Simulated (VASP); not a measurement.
# BW2 (I4/mcm) in VASP: further runs, part 2 of 2

VASP 6.6.1. Earlier steps stand in the parts before.

## (3) Relaxation of the atoms, r2SCAN

This run uses another cell than the first one, of 11.78 Å³/atom.

Contents of POSCAR:

```
BW2
1.0
   -2.7449958700      2.7449958700      2.3456146400
    2.7449958700     -2.7449958700      2.3456146400
    2.7449958700      2.7449958700     -2.3456146400
B W
2 4
Direct
    0.2500000000      0.2500000000      0.0000000000
    0.7500000000      0.7500000000      0.0000000000
    0.6700771500      0.1700771500      0.8401543100
    0.1700771500      0.3299228500      0.5000000000
    0.3299228500      0.8299228500      0.1598456900
    0.8299228500      0.6700771500      0.5000000000
```

Contents of INCAR.step1:

```
SYSTEM = BW2
PREC = Accurate
ENCUT = 520
ISMEAR = -1
SIGMA = 0.1
LREAL = .FALSE.
LASPH = .TRUE.
NELM = 80
GGA = PE
ALGO = Normal
EDIFF = 1E-4
LWAVE = .TRUE.
LCHARG = .FALSE.
KPAR = 4
```

Contents of INCAR.step2:

```
SYSTEM = BW2
PREC = Accurate
ENCUT = 520
EDIFF = 1E-7
ISMEAR = -1
SIGMA = 0.1
LREAL = .FALSE.
LASPH = .TRUE.
NELM = 80
ALGO = Normal
ISIF = 2
LWAVE = .FALSE.
LCHARG = .FALSE.
METAGGA = R2SCAN
LMIXTAU = .TRUE.
IBRION = 2
NSW = 50
EDIFFG = -0.01
ISTART = 1
KPAR = 4
```

Contents of KPOINTS:

```
regular mesh
0
G
  9 9 9
  0 0 0
```

Potentials or basis: VASP PAW PBE potentials, release 64 (B, W_sv).

On the command line:

```console
cat potpaw_PBE.64/B/POTCAR potpaw_PBE.64/W_sv/POTCAR > POTCAR
cp INCAR.step1 INCAR
mpirun -np 4 vasp_std > vasp.out
cp INCAR.step2 INCAR
mpirun -np 4 vasp_std > vasp.out
```

OUTCAR:

```text
SYSTEM = BW2
   PREC = Accurate
   ENCUT = 520
   EDIFF = 1E-7
   ISMEAR = -1
   LREAL = .FALSE.
   LASPH = .TRUE.
   NELM = 80
   ISIF = 2
   METAGGA = R2SCAN
   IBRION = 2
   NSW = 50
   EDIFFG = -0.01
   ISTART = 1

 ion  position               nearest neighbor table
   1  0.250  0.250  0.000-   3 2.35   5 2.35   4 2.35   6 2.35   4 2.35   6 2.35   5 2.35   3 2.35

   2  0.750  0.750  0.000-   3 2.35   5 2.35   4 2.35   6 2.35   6 2.35   4 2.35   3 2.35   5 2.35

   3  0.670  0.170  0.840-   1 2.35   2 2.35   1 2.35   2 2.35   5 2.64   5 2.65   5 2.65   4 2.88
                             6 2.88   6 2.88   4 2.88   4 3.00   6 3.00   6 3.00   4 3.00
   4  0.170  0.330  0.500-   2 2.35   1 2.35   1 2.35   2 2.35   6 2.64   6 2.65   6 2.65   5 2.88
                             3 2.88   5 2.88   3 2.88   3 3.00   5 3.00   5 3.00   3 3.00
   5  0.330  0.830  0.160-   1 2.35   2 2.35   1 2.35   2 2.35   3 2.64   3 2.65   3 2.65   6 2.88
[... 288 lines left out ...]

 E-fermi :  11.9820     XC(G=0): -15.2133

 val. band max:       11.9817040091   @ k =  -0.3333   0.3333   0.3333
 cond. band min:      11.9899959583   @ k =  -0.3333   0.4444   0.1111
 fundamental gap:      0.0082919492
 Fermi energy:        11.9819727298

 k-point     1 :       0.0000    0.0000    0.0000
  band No.  band energies     occupation
      1     -64.1108      2.00000
      2     -63.9948      2.00000
      3     -63.9011      2.00000
      4     -63.9011      2.00000
      5     -28.1405      2.00000
      6     -28.0840      2.00000
[... 949 lines left out ...]
     36      15.9692      0.00000
     37      16.0375      0.00000

 [... further k-points ...]

------------------------ aborting loop because EDIFF is reached ----------------------------------------

  FORCE on cell =-STRESS in cart. coord.  units (eV):
  Direction    XX          YY          ZZ          XY          YZ          ZX
  --------------------------------------------------------------------------------------
  -------------------------------------------------------------------------------------
  Total        7.1567771      7.1567771      7.3219107      0.0000000     -0.0000000      0.0000000
  in kB      162.1914778    162.1914778    165.9338405      0.0000000     -0.0000000      0.0000000
  external PRESSURE =     163.4389321 kB  Pullay stress =       0.0000000 kB
[... 21 lines left out ...]
  FREE ENERGIE OF THE ION-ELECTRON SYSTEM (eV)
  ---------------------------------------------------
  free  energy   TOTEN  =      -221.5344816548 eV

  energy  without entropy=     -221.4375179432  energy(sigma->0) =     -221.48599980

 reached required accuracy - stopping structural energy minimisation
```

OUTCAR.step1:

```text
SYSTEM = BW2
   PREC = Accurate
   ENCUT = 520
   ISMEAR = -1
   LREAL = .FALSE.
   LASPH = .TRUE.
   NELM = 80
[... 1204 lines left out ...]
      1.81127      0.93372      0.00000         0.072024     -0.072024      0.000000
      1.81127     -0.93372      2.34561         0.072024      0.072024      0.000000
      0.93372      1.81127      2.34561        -0.072024      0.072024     -0.000000
 -----------------------------------------------------------------------------------
    total drift:                                0.000000     -0.000000      0.000000

  FREE ENERGIE OF THE ION-ELECTRON SYSTEM (eV)
  ---------------------------------------------------
  free  energy   TOTEN  =       -66.5966962927 eV

  energy  without entropy=      -66.4906204347  energy(sigma->0) =      -66.54365836
```

OSZICAR.step1:

```text
N       E                     dE             d eps       ncg     rms          rms(c)
DAV:   1     0.783122820465E+03    0.78312E+03   -0.36166E+04  5550   0.196E+03
DAV:   2    -0.213119736249E+02   -0.80443E+03   -0.78684E+03  5621   0.609E+02
DAV:   3    -0.703161700492E+02   -0.49004E+02   -0.46820E+02  6687   0.134E+02
DAV:   4    -0.717330681751E+02   -0.14169E+01   -0.13671E+01  6716   0.201E+01
DAV:   5    -0.717585195629E+02   -0.25451E-01   -0.25336E-01  6752   0.269E+00    0.540E+01
DAV:   6    -0.669748212703E+02    0.47837E+01   -0.20967E+01  6653   0.232E+01    0.202E+01
DAV:   7    -0.666522994956E+02    0.32252E+00   -0.16544E+00  6631   0.730E+00    0.511E+00
DAV:   8    -0.666016263414E+02    0.50673E-01   -0.10108E-01  6427   0.180E+00    0.677E-01
DAV:   9    -0.665968038290E+02    0.48225E-02   -0.12189E-02  7248   0.762E-01    0.194E-01
DAV:  10    -0.665966928912E+02    0.11094E-03   -0.12765E-03  6491   0.285E-01    0.451E-02
DAV:  11    -0.665966962927E+02   -0.34015E-05   -0.81101E-05  3763   0.774E-02
   1 F= -.66596696E+02 E0= -.66543658E+02  d E =-.106076E+00
```

Run time: 9.9 min. Hardware: 4 MPI ranks of Intel Xeon Platinum 8375C at 2.90GHz (Ice Lake), shared host; peak memory 0.32 GiB.

What came out:

```
Free energy               : -221.5345 eV
Energy gained by relaxing : 0.1 meV/atom
Ionic steps               : 3
Pressure after relaxing   : 16.3 GPa
Band gap on the k mesh    : zero (bands 31 and 32 overlap by 1.21 eV)
```

The path:
| step | energy change (eV) | largest force (eV/Å) | pressure (GPa) |
| --- | --- | --- | --- |
| 1 | 0.0000 | 0.0983 | 16.40 |
| 2 | -0.0004 | 0.0546 | 16.32 |
| 3 | -0.0006 | 0.0000 | 16.34 |

Final structure:
```
B W
1.0
    -2.74500    2.74500    2.34561
     2.74500   -2.74500    2.34561
     2.74500    2.74500   -2.34561
B W
2 4
Cartesian
  0.0000 0.0000 1.1728
  0.0000 0.0000 3.5184
  0.9316 3.6766 0.0000
  1.8134 0.9316 0.0000
  1.8134 -0.9316 2.3456
  0.9316 1.8134 2.3456
```

Caveat: the PAW data sets were made with another functional, which shifts forces and pressure a little; spin-orbit coupling is left out, which moves the levels of the heavy elements.

## (4) Relaxation of the atoms, r2SCAN

This run uses another cell than the first one, of 12.03 Å³/atom.

POSCAR, as its differences from that of step 3:

```diff
@@ -2,5 +2,5 @@
 1.0
-   -2.7449958700      2.7449958700      2.3456146400
-    2.7449958700     -2.7449958700      2.3456146400
-    2.7449958700      2.7449958700     -2.3456146400
+   -2.7639274700      2.7639274700      2.3617918100
+    2.7639274700     -2.7639274700      2.3617918100
+    2.7639274700      2.7639274700     -2.3617918100
 B W
```

Contents of INCAR.step1:

```
SYSTEM = BW2
PREC = Accurate ; ENCUT = 520
ISMEAR = -1 ; SIGMA = 0.1
LREAL = .False. ; LASPH = .True.
NELM = 80 ; GGA = PE
ALGO = Normal ; EDIFF = 1E-4
LWAVE = .True. ; LCHARG = .False.
KPAR = 4
```

Contents of INCAR.step2:

```
SYSTEM = BW2
PREC = Accurate ; ENCUT = 520
EDIFF = 1E-6 ; ISMEAR = -1
SIGMA = 0.1 ; LREAL = .False.
LASPH = .True. ; NELM = 80
ALGO = Normal ; ISIF = 2
LWAVE = .False. ; LCHARG = .False.
METAGGA = R2SCAN ; LMIXTAU = .True.
IBRION = 2 ; NSW = 50
EDIFFG = -0.01 ; ISTART = 1
KPAR = 4
```

Contents of KPOINTS:

```
regular mesh
0
Gamma
  9 9 9
  0 0 0
```

Potentials or basis: VASP PAW PBE potentials, release 64 (B, W_sv).

On the command line:

```console
cat potpaw_PBE.64/B/POTCAR potpaw_PBE.64/W_sv/POTCAR > POTCAR
cp INCAR.step1 INCAR
mpirun -np 4 vasp_std > vasp.out
cp INCAR.step2 INCAR
mpirun -np 4 vasp_std > vasp.out
```

OUTCAR:

```text
SYSTEM = BW2
   PREC = Accurate
   ENCUT = 520
   EDIFF = 1E-6
   ISMEAR = -1
   LREAL = .False.
   LASPH = .True.
   NELM = 80
   ISIF = 2
   METAGGA = R2SCAN
   IBRION = 2
   NSW = 50
   EDIFFG = -0.01
   ISTART = 1

 ion  position               nearest neighbor table
   1  0.250  0.250  0.000-   3 2.37   5 2.37   4 2.37   6 2.37   4 2.37   6 2.37   5 2.37   3 2.37

   2  0.750  0.750  0.000-   3 2.37   5 2.37   4 2.37   6 2.37   6 2.37   4 2.37   3 2.37   5 2.37

   3  0.670  0.170  0.840-   1 2.37   2 2.37   1 2.37   2 2.37   5 2.66   5 2.67   5 2.67   4 2.90
                             6 2.90   6 2.90   4 2.90   4 3.02   6 3.02   6 3.02   4 3.02
   4  0.170  0.330  0.500-   2 2.37   1 2.37   1 2.37   2 2.37   6 2.66   6 2.67   6 2.67   5 2.90
                             3 2.90   5 2.90   3 2.90   3 3.02   5 3.02   5 3.02   3 3.02
   5  0.330  0.830  0.160-   1 2.37   2 2.37   1 2.37   2 2.37   3 2.66   3 2.67   3 2.67   6 2.90
[... 288 lines left out ...]

 E-fermi :  11.6880     XC(G=0): -15.0825

 val. band max:       11.6828939231   @ k =   0.0000   0.0000   0.0000
 cond. band min:      11.6964639138   @ k =  -0.3333   0.4444   0.1111
 fundamental gap:      0.0135699908
 Fermi energy:        11.6880070540

 k-point     1 :       0.0000    0.0000    0.0000
  band No.  band energies     occupation
      1     -64.4362      2.00000
      2     -64.3309      2.00000
      3     -64.2444      2.00000
      4     -64.2444      2.00000
      5     -28.4156      2.00000
      6     -28.3747      2.00000
[... 949 lines left out ...]
     36      15.5629      0.00000
     37      15.6349      0.00000

 [... further k-points ...]

------------------------ aborting loop because EDIFF is reached ----------------------------------------

  FORCE on cell =-STRESS in cart. coord.  units (eV):
  Direction    XX          YY          ZZ          XY          YZ          ZX
  --------------------------------------------------------------------------------------
  -------------------------------------------------------------------------------------
  Total        3.6369585      3.6369585      3.7720185      0.0000000     -0.0000000      0.0000000
  in kB       80.7409853     80.7409853     83.7393357      0.0000000     -0.0000000      0.0000000
  external PRESSURE =      81.7404354 kB  Pullay stress =       0.0000000 kB
[... 21 lines left out ...]
  FREE ENERGIE OF THE ION-ELECTRON SYSTEM (eV)
  ---------------------------------------------------
  free  energy   TOTEN  =      -221.6476809647 eV

  energy  without entropy=     -221.5491083955  energy(sigma->0) =     -221.59839468

 reached required accuracy - stopping structural energy minimisation
```

OUTCAR.step1:

```text
SYSTEM = BW2
   PREC = Accurate
   ENCUT = 520
   ISMEAR = -1
   LREAL = .False.
   LASPH = .True.
   NELM = 80
[... 1204 lines left out ...]
      1.82377      0.94016      0.00000         0.044732     -0.044732     -0.000000
      1.82377     -0.94016      2.36179         0.044732      0.044732     -0.000000
      0.94016      1.82377      2.36179        -0.044732      0.044732      0.000000
 -----------------------------------------------------------------------------------
    total drift:                                0.000000     -0.000000      0.000000

  FREE ENERGIE OF THE ION-ELECTRON SYSTEM (eV)
  ---------------------------------------------------
  free  energy   TOTEN  =       -66.7482439518 eV

  energy  without entropy=      -66.6405719422  energy(sigma->0) =      -66.69440795
```

OSZICAR.step1:

```text
N       E                     dE             d eps       ncg     rms          rms(c)
DAV:   1     0.781320273273E+03    0.78132E+03   -0.36305E+04  5558   0.195E+03
DAV:   2    -0.209339507354E+02   -0.80225E+03   -0.78454E+03  5629   0.607E+02
DAV:   3    -0.704333917390E+02   -0.49499E+02   -0.47248E+02  6653   0.134E+02
DAV:   4    -0.718936436279E+02   -0.14603E+01   -0.14041E+01  6711   0.204E+01
DAV:   5    -0.719235232425E+02   -0.29880E-01   -0.29638E-01  6695   0.281E+00    0.519E+01
DAV:   6    -0.671280603834E+02    0.47955E+01   -0.21400E+01  6680   0.232E+01    0.190E+01
DAV:   7    -0.668043189032E+02    0.32374E+00   -0.15992E+00  6573   0.720E+00    0.491E+00
DAV:   8    -0.667532388097E+02    0.51080E-01   -0.10347E-01  6420   0.182E+00    0.649E-01
DAV:   9    -0.667483495568E+02    0.48893E-02   -0.12171E-02  7306   0.762E-01    0.193E-01
DAV:  10    -0.667482399533E+02    0.10960E-03   -0.12281E-03  6357   0.281E-01    0.500E-02
DAV:  11    -0.667482439518E+02   -0.39985E-05   -0.86645E-05  3756   0.795E-02
   1 F= -.66748244E+02 E0= -.66694408E+02  d E =-.107672E+00
```

Wall time 7 min (4 MPI ranks of Intel Xeon Platinum 8375C at 2.90GHz (Ice Lake), shared host); peak memory 0.33 GiB.

Results:

* Free energy: -221.6477 eV
* Energy gained by relaxing: 0.0 meV/atom
* Ionic steps: 3
* Pressure after relaxing: 8.2 GPa
* Band gap on the k mesh: zero (bands 31 and 32 overlap by 1.15 eV)

Step by step:
| step | energy change (eV) | largest force (eV/Å) | pressure (GPa) |
| --- | --- | --- | --- |
| 1 | 0.0000 | 0.0602 | 8.20 |
| 2 | -0.0002 | 0.0234 | 8.16 |
| 3 | -0.0002 | 0.0015 | 8.17 |

Final structure:
```
B W
1.0
    -2.76393    2.76393    2.36179
     2.76393   -2.76393    2.36179
     2.76393    2.76393   -2.36179
B W
2 4
Cartesian
  0.0000 0.0000 1.1809
  0.0000 0.0000 3.5427
  0.9387 3.7027 0.0000
  1.8252 0.9387 0.0000
  1.8252 -0.9387 2.3618
  0.9387 1.8252 2.3618
```

Caveat: the PAW data sets were made with another functional, which shifts forces and pressure a little; spin-orbit coupling is left out, which moves the levels of the heavy elements.

## (5) Overview

```tsv
cell	gap on the mesh (eV)	pressure (GPa)
atoms relaxed from a = 4.504 Å, angles 105.5, 105.5, 117.7°, 6 atoms	none	25.4
atoms relaxed from a = 4.536 Å, angles 105.5, 105.5, 117.7°, 6 atoms	none	16.3
atoms relaxed from a = 4.567 Å, angles 105.5, 105.5, 117.7°, 6 atoms	none	8.2
```

Alike in all rows: task relaxation of the atoms; level r2SCAN; potentials or basis VASP PAW PBE potentials, release 64 (B, W_sv); no spin polarisation; k mesh 9 × 9 × 9; cutoff (eV) 520; smearing fermi-dirac 0.1 eV.

Caveats: the PAW data sets were made with another functional, which shifts forces and pressure a little; spin-orbit coupling is left out, which moves the levels of the heavy elements.

Absolute energies hang on the potentials; compare differences alone.
